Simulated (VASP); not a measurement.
**BiPt2Pb: single point with r2SCAN**

The system is BiPt2Pb.

```
Bi Pt Pb
1.0
     4.36261    0.00000    0.00000
    -2.18131    3.77813    0.00000
     0.00000    0.00000    5.52422
Bi Pt Pb
1 2 1
Direct
  0.33333 0.66667 0.00000
  0.00000 0.00000 0.25019
  0.00000 0.00000 0.74981
  0.66667 0.33333 0.50181
```

```
Program                : VASP 6.6.1
Task                   : single point
Functional             : r2SCAN
Potentials or basis    : VASP PAW PBE potentials, release 64 (Bi_d, Pt, Pb_d)
Cutoff                 : 520 eV
k mesh                 : 7 × 7 × 5
Occupations            : fermi-dirac, width 0.1 eV
Spin                   : no spin polarisation
Dipole correction      : no
Further INCAR settings : ALGO = Normal; EDIFF = 1e-06; NBANDS = 32
```

| Property | Result |
| --- | --- |
| Pressure | 0.0 GPa |
| Largest force | 0.052 eV/Å |

Forces on the atoms (eV/Å):
```
Bi   0.000  0.000  0.028
Pt   0.000  0.000  0.025
Pt   0.000  0.000 -0.001
Pb   0.000  0.000 -0.052
```

Stress tensor (GPa, compression positive):
```
-0.14  0.00  0.00
 0.00 -0.14  0.00
 0.00  0.00  0.29
```

Levels at points of the mesh, in eV from the Fermi level:
```tsv
k point	band 21	band 22	band 23	band 24	band 25	band 26	band 27	band 28
(0.00, 0.00, 0.00)	-1.62	-1.62	1.06	1.06	1.31	2.51	3.50	4.13
```

It took 2.3 min on 1 thread of AMD EPYC 9R45 96-Core Processor (Zen 5), on a shared host, peak memory 0.24 GiB.

Caveat: the PAW data sets were made with another functional, which shifts forces and pressure a little; spin-orbit coupling is left out, which moves the levels of the heavy elements.
